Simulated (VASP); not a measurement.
# YSn3 (Pm-3m) in VASP: further runs

The runs below take YSn3 through single point, with PBEsol.

All numbers are computed with VASP 6.6.1; they aren't measurements. Logs are shortened: lines on timing, memory, paths and dates and some standing lists are left out, and cuts for length are marked.

### Step 1. The cell of the first run

The structure is cubic, space group Pm-3m (No. 221). The conventional cell has a = 4.666 Å, b = 4.666 Å, c = 4.666 Å, α = 90.00°, β = 90.00°, γ = 90.00°. Within 4.3 Å of Y (site symmetry m-3m) lie 12 Sn at 3.30 Å. Within 4.3 Å of Sn (site symmetry 4/mmm) lie 4 Y at 3.30 Å and 8 Sn at 3.30 Å.

### Step 2. Single point, PBEsol

The input, INCAR:

```
SYSTEM = YSn3
ALGO = Fast ; EDIFF = 1E-7
ENCUT = 520 ; GGA = PS
ISIF = 2 ; ISMEAR = 0
LASPH = .True. ; LCHARG = .False.
LREAL = .False. ; LWAVE = .False.
NBANDS = 34 ; NELM = 60
PREC = Accurate ; SIGMA = 0.1
```

The input, KPOINTS:

```
k-points
0
Gamma
  10 10 10
  0 0 0
```

The input, POSCAR:

```
YSn3
1.0
    4.6660000000      0.0000000000      0.0000000000
    0.0000000000      4.6660000000      0.0000000000
    0.0000000000      0.0000000000      4.6660000000
Y Sn
1 3
Direct
    0.0000000000      0.0000000000      0.0000000000
    0.0000000000      0.5000000000      0.5000000000
    0.5000000000      0.0000000000      0.5000000000
    0.5000000000      0.5000000000      0.0000000000
```

Potentials or basis: VASP PAW PBE potentials, release 64 (Y_sv, Sn_d).

Launch:

```
> cat potpaw_PBE.64/Y_sv/POTCAR potpaw_PBE.64/Sn_d/POTCAR > POTCAR
> mpirun -np 1 vasp_std > vasp.out
```

OUTCAR:

```text
SYSTEM = YSn3
   EDIFF = 1E-7
   ENCUT = 520
   GGA = PS
   ISIF = 2
   ISMEAR = 0
   LASPH = .True.
   LREAL = .False.
   NELM = 60
   PREC = Accurate

 ion  position               nearest neighbor table
   1  0.000  0.000  0.000-   2 3.30   3 3.30   4 3.30   2 3.30   3 3.30   2 3.30   4 3.30   2 3.30
                             3 3.30   4 3.30   3 3.30   4 3.30
   2  0.000  0.500  0.500-   1 3.30   3 3.30   4 3.30   1 3.30   4 3.30   1 3.30   3 3.30   1 3.30
                             3 3.30   4 3.30   4 3.30   3 3.30
   3  0.500  0.000  0.500-   1 3.30   2 3.30   4 3.30   1 3.30   4 3.30   2 3.30   4 3.30   4 3.30
                             1 3.30   2 3.30   1 3.30   2 3.30
   4  0.500  0.500  0.000-   1 3.30   2 3.30   3 3.30   2 3.30   3 3.30   1 3.30   3 3.30   3 3.30
                             1 3.30   2 3.30   2 3.30   1 3.30

  LATTYP: Found a simple cubic cell.
 ALAT       =     4.6660000000

  Lattice vectors:

 A1 = (   4.6660000000,   0.0000000000,   0.0000000000)
 A2 = (   0.0000000000,   4.6660000000,   0.0000000000)
 A3 = (   0.0000000000,   0.0000000000,   4.6660000000)

Analysis of symmetry for initial positions (statically):
=====================================================================
 Subroutine PRICEL returns:
 Original cell was already a primitive cell.

 Routine SETGRP: Setting up the symmetry group for a
 simple cubic supercell.

 Subroutine GETGRP returns: Found 48 space group operations
 (whereof 48 operations were pure point group operations)
 out of a pool of 48 trial point group operations.

The static configuration has the point symmetry O_h .

Analysis of symmetry for dynamics (positions and initial velocities):
=====================================================================
 Subroutine PRICEL returns:
 Original cell was already a primitive cell.

 Routine SETGRP: Setting up the symmetry group for a
 simple cubic supercell.

 Subroutine GETGRP returns: Found 48 space group operations
 (whereof 48 operations were pure point group operations)
 out of a pool of 48 trial point group operations.

The dynamic configuration has the point symmetry O_h .

 Subroutine INISYM returns: Found 48 space group operations
 (whereof 48 operations are pure point group operations),
 and found     1 'primitive' translations

----------------------------------------------------------------------------------------

                                     Primitive cell

  volume of cell :     101.5861

  direct lattice vectors                    reciprocal lattice vectors
     4.666000000  0.000000000  0.000000000     0.214316331  0.000000000  0.000000000
     0.000000000  4.666000000  0.000000000     0.000000000  0.214316331  0.000000000
     0.000000000  0.000000000  4.666000000     0.000000000  0.000000000  0.214316331

  length of vectors
     4.666000000  4.666000000  4.666000000     0.214316331  0.214316331  0.214316331

  position of ions in fractional coordinates (direct lattice)
     0.000000000  0.000000000  0.000000000
     0.000000000  0.500000000  0.500000000
     0.500000000  0.000000000  0.500000000
     0.500000000  0.500000000  0.000000000

  ion indices of the primitive-cell ions
   primitive index   ion index
                 1           1
                 2           2
                 3           3
                 4           4

----------------------------------------------------------------------------------------

 KPOINTS: k-points

Automatic generation of k-mesh.
 Grid dimensions read from file:
 generate k-points for:   10   10   10

 Generating k-lattice:

  Cartesian coordinates                     Fractional coordinates (reciprocal lattice)
     0.021431633  0.000000000  0.000000000     0.100000000  0.000000000  0.000000000
     0.000000000  0.021431633  0.000000000     0.000000000  0.100000000  0.000000000
     0.000000000  0.000000000  0.021431633     0.000000000  0.000000000  0.100000000

  Length of vectors
     0.021431633  0.021431633  0.021431633

  Shift w.r.t. Gamma in fractional coordinates (k-lattice)
     0.000000000  0.000000000  0.000000000

 Subroutine IBZKPT returns following result:
 ===========================================

 Found     56 irreducible k-points:

 Following reciprocal coordinates:
            Coordinates               Weight
  0.000000  0.000000  0.000000      1.000000
  0.100000  0.000000  0.000000      6.000000
  0.200000  0.000000  0.000000      6.000000
  0.300000  0.000000  0.000000      6.000000
  0.400000  0.000000  0.000000      6.000000
  0.500000  0.000000  0.000000      3.000000
[... 16 lines left out ...]
  0.200000  0.100000  0.100000     24.000000
  0.300000  0.100000  0.100000     24.000000
 [... further k-points ...]
   k-points           NKPTS =     56   k-points in BZ     NKDIM =     56   number of bands    NBANDS=     34
   number of dos      NEDOS =    301   number of ions     NIONS =      4
   total plane-waves  NPLWV =  46656
   dimension x,y,z NGX =    36 NGY =   36 NGZ =   36
   dimension x,y,z NGXF=    72 NGYF=   72 NGZF=   72
   ions per type =               1   3
   NGX,Y,Z   is equivalent  to a cutoff of  12.83, 12.83, 12.83 a.u.
   NGXF,Y,Z  is equivalent  to a cutoff of  25.65, 25.65, 25.65 a.u.
 SYSTEM =  YSn3
   PREC   = accura    normal or accurate (medium, high low for compatibility)
   ISTART =      0    job   : 0-new  1-cont  2-samecut
   ICHARG =      2    charge: 1-file 2-atom 10-const
   ISPIN  =      1    spin polarized calculation?
   LNONCOLLINEAR =      F non collinear calculations
   LSORBIT =      F    spin-orbit coupling
   LASPH  =      T    aspherical Exc in radial PAW
   ENCUT  =  520.0 eV  38.22 Ry    6.18 a.u.   8.68  8.68  8.68*2*pi/ulx,y,z
   NELM   =     60;   NELMIN=  2; NELMDL= -5     # of ELM steps
   EDIFF  = 0.1E-06   stopping-criterion for ELM
   LREAL  =      F    real-space projection
   EDIFFG = 0.1E-05   stopping-criterion for IOM
   NSW    =      0    number of steps for IOM
   IBRION =     -1    ionic relax: 0-MD 1-quasi-New 2-CG
   NFREE  =      0    steps in history (QN), initial steepest desc. (CG)
   ISIF   =      2    stress and relaxation
   ISYM   =      2    0-nonsym 1-usesym 2-fastsym
   POTIM  = 0.5000    time-step for ionic-motion
   TEBEG  =    0.0;   TEEND  =   0.0 temperature during run
   PSTRESS=    0.0 pullay stress
   NELECT =      53.0000    total number of electrons
   NUPDOWN=      -1.0000    fix difference up-down
   EMIN   =  10.00;   EMAX   =-10.00  energy-range for DOS
   EFERMI =   0.00;   METHOD = LEGACY
   ISMEAR =     0;   SIGMA  =   0.10  broadening in eV -4-tet -1-fermi 0-gaus
   EFERMI_NEDOS =   21; number of points for ismear=-14 and -15
   IALGO  =     68    algorithm
   IMIX   =      4    mixing-type and parameters
     AMIX     =   0.40;   BMIX     =  1.00
     AMIX_MAG =   1.60;   BMIX_MAG =  1.00
  volume/ion in A,a.u.               =      25.40       171.38
  Fermi-wavevector in a.u.,A,eV,Ry     =   1.317919  2.490506 23.632102  1.736910
  Thomas-Fermi vector in A             =   2.447926
   LORBIT       =      0    0 simple, 1 ext, 2 COOP (PROOUT), +10 PAW based schemes
   GGA     = PS    functional components
   LHFCALC =     F    Hartree Fock is set to
   AEXX    =    0.0000 exact exchange contribution
   IVDW    =     0    specifies the selected vdW correction
   LEPSILON=     F    determine dielectric tensor
   LRPA    =     F    only Hartree local field effects (RPA)
 non-spin polarized calculation
 RMM-DIIS sequential band-by-band and
 Gauss-broadening in eV      SIGMA  =   0.10
  energy-cutoff  :      520.00
  volume of cell :      101.59
 maximum number of plane-waves:      2800
 NGX is ok and might be reduce to    36
   NGX = 17   NGY = 17   NGZ = 17

 number of electron      52.9999951 magnetization

 Free energy of the ion-electron system (eV)
  ---------------------------------------------------
  ext. energy  EPLUGINS =         0.00000000
  ---------------------------------------------------
  free energy    TOTEN  =       -21.59309295 eV

  energy without entropy =      -21.57994965  energy(sigma->0) =      -21.58652130

 E-fermi :   7.9767     XC(G=0): -10.7639

 val. band max:        7.9572267899   @ k =   0.4000   0.3000   0.0000
 cond. band min:       7.9868517670   @ k =   0.4000   0.1000   0.1000
 fundamental gap:      0.0296249771
 Fermi energy:         7.9766900978

 k-point     1 :       0.0000    0.0000    0.0000
  band No.  band energies     occupation
      1     -35.2237      2.00000
      2     -15.2579      2.00000
      3     -15.2579      2.00000
      4     -15.2579      2.00000
      5     -13.5872      2.00000
      6     -13.5872      2.00000
[... 26 lines left out ...]
     33       9.8802      0.00000
     34       9.8802      0.00000

 k-point     2 :       0.1000    0.0000    0.0000
  band No.  band energies     occupation
      1     -35.2236      2.00000
      2     -15.2624      2.00000
      3     -15.2595      2.00000
      4     -15.2595      2.00000
      5     -13.5863      2.00000
      6     -13.5807      2.00000
[... 26 lines left out ...]
     33      10.3998      0.00000
     34      11.0706      0.00000

 k-point     3 :       0.2000    0.0000    0.0000
  band No.  band energies     occupation
      1     -35.2234      2.00000
      2     -15.2742      2.00000
      3     -15.2638      2.00000
      4     -15.2638      2.00000
      5     -13.5838      2.00000
      6     -13.5662      2.00000
[... 26 lines left out ...]
     33      11.1783      0.00000
     34      11.9250      0.00000

 k-point     4 :       0.3000    0.0000    0.0000
  band No.  band energies     occupation
      1     -35.2232      2.00000
      2     -15.2886      2.00000
      3     -15.2690      2.00000
      4     -15.2690      2.00000
      5     -13.5806      2.00000
      6     -13.5452      2.00000
[... 26 lines left out ...]
     33      11.0134      0.00000
     34      11.8781      0.00000

 k-point     5 :       0.4000    0.0000    0.0000
  band No.  band energies     occupation
      1     -35.2230      2.00000
      2     -15.3001      2.00000
      3     -15.2732      2.00000
      4     -15.2732      2.00000
      5     -13.5779      2.00000
      6     -13.5223      2.00000
[... 621 lines left out ...]
 k-point    22 :       0.1000    0.1000    0.1000
  band No.  band energies     occupation
      1     -35.2235      2.00000
      2     -15.2698      2.00000
      3     -15.2628      2.00000
      4     -15.2628      2.00000
      5     -13.5806      2.00000
      6     -13.5720      2.00000
[... 26 lines left out ...]
     33      11.0560      0.00000
     34      11.7286      0.00000

 k-point    23 :       0.2000    0.1000    0.1000
  band No.  band energies     occupation
      1     -35.2233      2.00000
      2     -15.2789      2.00000
      3     -15.2674      2.00000
      4     -15.2663      2.00000
      5     -13.5746      2.00000
      6     -13.5637      2.00000
[... 26 lines left out ...]
     33      10.8640      0.00000
     34      11.8137      0.00000

 k-point    24 :       0.3000    0.1000    0.1000
  band No.  band energies     occupation
      1     -35.2231      2.00000
      2     -15.2900      2.00000
      3     -15.2733      2.00000
      4     -15.2705      2.00000
      5     -13.5699      2.00000
      6     -13.5459      2.00000
[... 26 lines left out ...]
     33      11.2140      0.00000
     34      12.0720      0.00000

 [... further k-points ...]

------------------------ aborting loop because EDIFF is reached ----------------------------------------

  FORCE on cell =-STRESS in cart. coord.  units (eV):
  Direction    XX          YY          ZZ          XY          YZ          ZX
  --------------------------------------------------------------------------------------
  -------------------------------------------------------------------------------------
  Total       -0.5245630     -0.5245630     -0.5245630     -0.0000000     -0.0000000      0.0000000
  in kB       -8.2732095     -8.2732095     -8.2732095     -0.0000000     -0.0000000      0.0000000
  external PRESSURE =      -8.2732095 kB  Pullay stress =       0.0000000 kB

 VOLUME and BASIS-vectors are now :
 -----------------------------------------------------------------------------
  energy-cutoff  :      520.00
  volume of cell :      101.59
      direct lattice vectors                 reciprocal lattice vectors
     4.666000000  0.000000000  0.000000000     0.214316331  0.000000000  0.000000000
     0.000000000  4.666000000  0.000000000     0.000000000  0.214316331  0.000000000
     0.000000000  0.000000000  4.666000000     0.000000000  0.000000000  0.214316331

 POSITION                                       TOTAL-FORCE (eV/Angst)
 -----------------------------------------------------------------------------------
      0.00000      0.00000      0.00000         0.000000      0.000000      0.000000
      0.00000      2.33300      2.33300         0.000000      0.000000      0.000000
      2.33300      0.00000      2.33300         0.000000      0.000000      0.000000
      2.33300      2.33300      0.00000         0.000000      0.000000      0.000000
 -----------------------------------------------------------------------------------
    total drift:                                0.000000      0.000000      0.000000

  FREE ENERGIE OF THE ION-ELECTRON SYSTEM (eV)
  ---------------------------------------------------
  free  energy   TOTEN  =       -21.5930929512 eV

  energy  without entropy=      -21.5799496455  energy(sigma->0) =      -21.58652130
```

Wall time 14 min (1 thread of Oxide Virtual Turin-like, shared host); peak memory 0.31 GiB.

Results:

```
Free energy            : -21.5931 eV
Pressure               : -0.8 GPa
Band gap on the k mesh : zero (an odd number of electrons rules out a gap without spin polarisation)
```

Levels at points of the mesh, in eV from the Fermi level:
```tsv
k point	band 22	band 23	band 24	band 25	band 26	band 27	band 28	band 29	band 30	band 31
(0.00, 0.00, 0.00)	-5.32	-3.17	-3.17	-3.17	1.22	1.22	1.22	1.25	1.84	1.84
(0.50, 0.00, 0.00)	-4.55	-2.85	-2.85	-2.11	-0.39	-0.39	-0.05	0.58	1.36	2.32
(0.50, 0.50, 0.00)	-7.68	-4.91	-1.63	-1.63	-0.85	-0.16	0.52	0.52	1.57	1.76
(0.50, 0.50, 0.50)	-7.33	-5.16	-3.77	-3.77	-3.77	0.64	2.33	2.33	3.17	3.17
```

Caveat: the PAW data sets were made with another functional, which shifts forces and pressure a little; spin-orbit coupling is left out, which moves the levels of the heavy elements.

### Step 3. Single point, PBEsol (25.84 Å³/atom)

This run uses another cell than the first one, of 25.84 Å³/atom.

The input, INCAR:

```
SYSTEM = YSn3
ALGO = Fast
EDIFF = 1E-7
ENCUT = 520
GGA = PS
ISIF = 2
ISMEAR = 0
LASPH = .TRUE.
LCHARG = .TRUE.
LELF = .TRUE.
LREAL = .FALSE.
LVHAR = .TRUE.
LWAVE = .FALSE.
NBANDS = 34
NELM = 80
PREC = Accurate
SIGMA = 0.1
```

The input, KPOINTS:

```
k-points
0
G
  10 10 10
  0 0 0
```

The input, POSCAR:

```
YSn3
1.0
    4.6931482486      0.0000000000      0.0000000000
    0.0000000000      4.6931482486      0.0000000000
    0.0000000000      0.0000000000      4.6931482486
Y Sn
1 3
Direct
    0.0000000000      0.0000000000      0.0000000000
    0.0000000000      0.5000000000      0.5000000000
    0.5000000000      0.0000000000      0.5000000000
    0.5000000000      0.5000000000      0.0000000000
```

Potentials or basis: VASP PAW PBE potentials, release 64 (Y_sv, Sn_d).

Launch:

```
> cat potpaw_PBE.64/Y_sv/POTCAR potpaw_PBE.64/Sn_d/POTCAR > POTCAR
> mpirun -np 1 vasp_std > vasp.out
```

It took 13 min on 1 thread of Oxide Virtual Turin-like, shared host; peak memory 0.3 GiB.

It converged, with:

```
Free energy            : -21.5788 eV
Pressure               : -1.8 GPa
Band gap on the k mesh : zero (an odd number of electrons rules out a gap without spin polarisation)
```

Levels at points of the mesh, in eV from the Fermi level:
| k point | band 24 | band 25 | band 26 | band 27 | band 28 | band 29 |
| --- | --- | --- | --- | --- | --- | --- |
| (0.00, 0.00, 0.00) | -3.11 | -3.11 | 1.22 | 1.22 | 1.22 | 1.24 |
| (0.50, 0.00, 0.00) | -2.78 | -2.05 | -0.38 | -0.38 | -0.10 | 0.59 |
| (0.50, 0.50, 0.00) | -1.59 | -1.59 | -0.85 | -0.13 | 0.49 | 0.49 |
| (0.50, 0.50, 0.50) | -3.71 | -3.71 | -3.71 | 0.60 | 2.30 | 2.30 |

Caveat: the PAW data sets were made with another functional, which shifts forces and pressure a little; spin-orbit coupling is left out, which moves the levels of the heavy elements.

[end of part 1 of 2]

The gap in the log of VASP goes by the Fermi energy; the results here count the filled bands.